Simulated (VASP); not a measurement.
# SrTl (Cmmm) in VASP: further runs, part 2 of 2

VASP 6.6.1.

**4. Single point, PBEsol (strain -0.0200 x Voigt [0, 0, 0, 0, 0, 1])**

Input file INCAR:

```
SYSTEM = SrTl
  PREC = Accurate
  ENCUT = 520
  EDIFF = 1E-7
  ISMEAR = 0
  SIGMA = 0.15
  LREAL = .False.
  LASPH = .True.
  NELM = 100
  ALGO = Normal
  ISIF = 2
  LWAVE = .False.
  LCHARG = .False.
  GGA = PS
  NBANDS = 18
```

Input file KPOINTS:

```
Automatic mesh
0
Gamma
  12 12 12
  0 0 0
```

Input file POSCAR:

```
SrTl
1.0
    4.0320000000     -0.0403200000      0.0000000000
   -0.0403200000      4.0320000000      0.0000000000
    0.0000000000      0.0000000000      4.0320000000
Sr Tl
1 1
Direct
    0.0000000000      0.0000000000      0.0000000000
    0.5000000000      0.5000000000      0.5000000000
```

Potentials or basis: VASP PAW PBE potentials, release 64 (Sr_sv, Tl_d).

Command:

```
> cat potpaw_PBE.64/Sr_sv/POTCAR potpaw_PBE.64/Tl_d/POTCAR > POTCAR
> mpirun -np 1 vasp_std > vasp.out
```

OUTCAR:

```text
SYSTEM = SrTl
   PREC = Accurate
   ENCUT = 520
   EDIFF = 1E-7
   ISMEAR = 0
   LREAL = .False.
   LASPH = .True.
   NELM = 100
   ISIF = 2
   GGA = PS

 ion  position               nearest neighbor table
   1  0.000  0.000  0.000-   2 3.47   2 3.47   2 3.47   2 3.47   2 3.52   2 3.52   2 3.52   2 3.52

   2  0.500  0.500  0.500-   1 3.47   1 3.47   1 3.47   1 3.47   1 3.52   1 3.52   1 3.52   1 3.52

  LATTYP: Found a base centered orthorhombic cell.
 ALAT       =     5.6450879927
 B/A-ratio  =     1.0202020202
 C/A-ratio  =     0.7142492739

  Lattice vectors:

 A1 = (   4.0320000000,  -0.0403200000,   0.0000000000)
 A2 = (  -0.0403200000,   4.0320000000,   0.0000000000)
 A3 = (   0.0000000000,   0.0000000000,   4.0320000000)

Analysis of symmetry for initial positions (statically):
=====================================================================
 Subroutine PRICEL returns:
 Original cell was already a primitive cell.

 Routine SETGRP: Setting up the symmetry group for a
 base centered orthorhombic supercell.

 Subroutine GETGRP returns: Found  8 space group operations
 (whereof  8 operations were pure point group operations)
 out of a pool of  8 trial point group operations.

The static configuration has the point symmetry D_2h.

Analysis of symmetry for dynamics (positions and initial velocities):
=====================================================================
 Subroutine PRICEL returns:
 Original cell was already a primitive cell.

 Routine SETGRP: Setting up the symmetry group for a
 base centered orthorhombic supercell.

 Subroutine GETGRP returns: Found  8 space group operations
 (whereof  8 operations were pure point group operations)
 out of a pool of  8 trial point group operations.

The dynamic configuration has the point symmetry D_2h.

 Subroutine INISYM returns: Found  8 space group operations
 (whereof  8 operations are pure point group operations),
 and found     1 'primitive' translations
[... 106 lines left out ...]
   NELECT =      23.0000    total number of electrons
   NUPDOWN=      -1.0000    fix difference up-down
   EMIN   =  10.00;   EMAX   =-10.00  energy-range for DOS
   EFERMI =   0.00;   METHOD = LEGACY
   ISMEAR =     0;   SIGMA  =   0.15  broadening in eV -4-tet -1-fermi 0-gaus
   EFERMI_NEDOS =   21; number of points for ismear=-14 and -15
   IALGO  =     38    algorithm
   IMIX   =      4    mixing-type and parameters
     AMIX     =   0.40;   BMIX     =  1.00
     AMIX_MAG =   1.60;   BMIX_MAG =  1.00
  volume/ion in A,a.u.               =      32.77       221.15
  Fermi-wavevector in a.u.,A,eV,Ry     =   1.154724  2.182111 18.141828  1.333387
  Thomas-Fermi vector in A             =   2.291358
   LORBIT       =      0    0 simple, 1 ext, 2 COOP (PROOUT), +10 PAW based schemes
   GGA     = PS    functional components
   LHFCALC =     F    Hartree Fock is set to
   AEXX    =    0.0000 exact exchange contribution
   IVDW    =     0    specifies the selected vdW correction
   LEPSILON=     F    determine dielectric tensor
   LRPA    =     F    only Hartree local field effects (RPA)
 non-spin polarized calculation
 Gauss-broadening in eV      SIGMA  =   0.15
  energy-cutoff  :      520.00
  volume of cell :       65.54
 maximum number of plane-waves:      1785
 NGX is ok and might be reduce to    30
   NGX = 15   NGY = 15   NGZ = 15

 number of electron      23.0000007 magnetization

 Free energy of the ion-electron system (eV)
  ---------------------------------------------------
  ext. energy  EPLUGINS =         0.00000000
  ---------------------------------------------------
  free energy    TOTEN  =        -5.41376617 eV

  energy without entropy =       -5.39689693  energy(sigma->0) =       -5.40533155

 E-fermi :   4.3221     XC(G=0):  -9.4517

 val. band max:        4.3206771391   @ k =   0.3333   0.3333   0.3333
 cond. band min:       4.3229758594   @ k =   0.1667   0.1667   0.0000
 fundamental gap:      0.0022987203
 Fermi energy:         4.3221416052

 k-point     1 :       0.0000    0.0000    0.0000
  band No.  band energies     occupation
      1     -31.3973      2.00000
      2     -13.3708      2.00000
      3     -13.3679      2.00000
      4     -13.3653      2.00000
      5      -7.1068      2.00000
      6      -7.1065      2.00000
[... 481 lines left out ...]
      5      -7.0671      2.00000
      6      -7.0332      2.00000
[... 10 lines left out ...]
     17      10.1902      0.00000
     18      11.4290      0.00000

 [... further k-points ...]
[... 5 lines left out ...]
  --------------------------------------------------------------------------------------
  -------------------------------------------------------------------------------------
  Total       -0.1140979     -0.1140979     -0.1100607      0.2027723      0.0000000      0.0000000
  in kB       -2.7891391     -2.7891391     -2.6904496      4.9567964      0.0000000      0.0000000
  external PRESSURE =      -2.7562426 kB  Pullay stress =       0.0000000 kB

 VOLUME and BASIS-vectors are now :
 -----------------------------------------------------------------------------
  energy-cutoff  :      520.00
  volume of cell :       65.54
      direct lattice vectors                 reciprocal lattice vectors
     4.032000000 -0.040320000  0.000000000     0.248040677  0.002480407  0.000000000
    -0.040320000  4.032000000  0.000000000     0.002480407  0.248040677  0.000000000
     0.000000000  0.000000000  4.032000000     0.000000000  0.000000000  0.248015873

 POSITION                                       TOTAL-FORCE (eV/Angst)
 -----------------------------------------------------------------------------------
      0.00000      0.00000      0.00000         0.000000      0.000000      0.000000
      1.99584      1.99584      2.01600        -0.000000      0.000000      0.000000
 -----------------------------------------------------------------------------------
    total drift:                                0.000000      0.000000      0.000000

  FREE ENERGIE OF THE ION-ELECTRON SYSTEM (eV)
  ---------------------------------------------------
  free  energy   TOTEN  =        -5.4137661691 eV

  energy  without entropy=       -5.3968969347  energy(sigma->0) =       -5.40533155
```

Run time: 3.9 min. Hardware: 1 thread of Intel Xeon Platinum 8259CL at 2.50GHz (Skylake/Cascade Lake), shared host; peak memory 0.46 GiB.

Results:

```
Free energy            : -5.4138 eV
Pressure               : -0.3 GPa
Band gap on the k mesh : zero (an odd number of electrons rules out a gap without spin polarisation)
```

Stress tensor (GPa, compression positive):
```
-0.28  0.50  0.00
 0.50 -0.28  0.00
 0.00  0.00 -0.27
```

Caveat: the cell differs from its parent crystal (strain -0.0200 x Voigt [0, 0, 0, 0, 0, 1]); the PAW data sets were made with another functional, which shifts forces and pressure a little; spin-orbit coupling is left out, which moves the levels of the heavy elements.

**5. Overview**

| cell | gap on the mesh (eV) | pressure (GPa) |
| --- | --- | --- |
| a = 4.032 Å, angles 90.0, 90.0, 90.6°, 2 atoms | none | -0.3 |
| a = 4.032 Å, angles 90.0, 90.0, 89.7°, 2 atoms | none | -0.3 |
| a = 4.032 Å, angles 90.0, 90.0, 91.1°, 2 atoms | none | -0.3 |

Alike in all rows: task single point; level PBEsol; potentials or basis VASP PAW PBE potentials, release 64 (Sr_sv, Tl_d); no spin polarisation; k mesh 12 × 12 × 12; cutoff (eV) 520; smearing gaussian 0.15 eV.

Caveats: the PAW data sets were made with another functional, which shifts forces and pressure a little; spin-orbit coupling is left out, which moves the levels of the heavy elements.

Absolute energies hang on the potentials; compare differences alone.
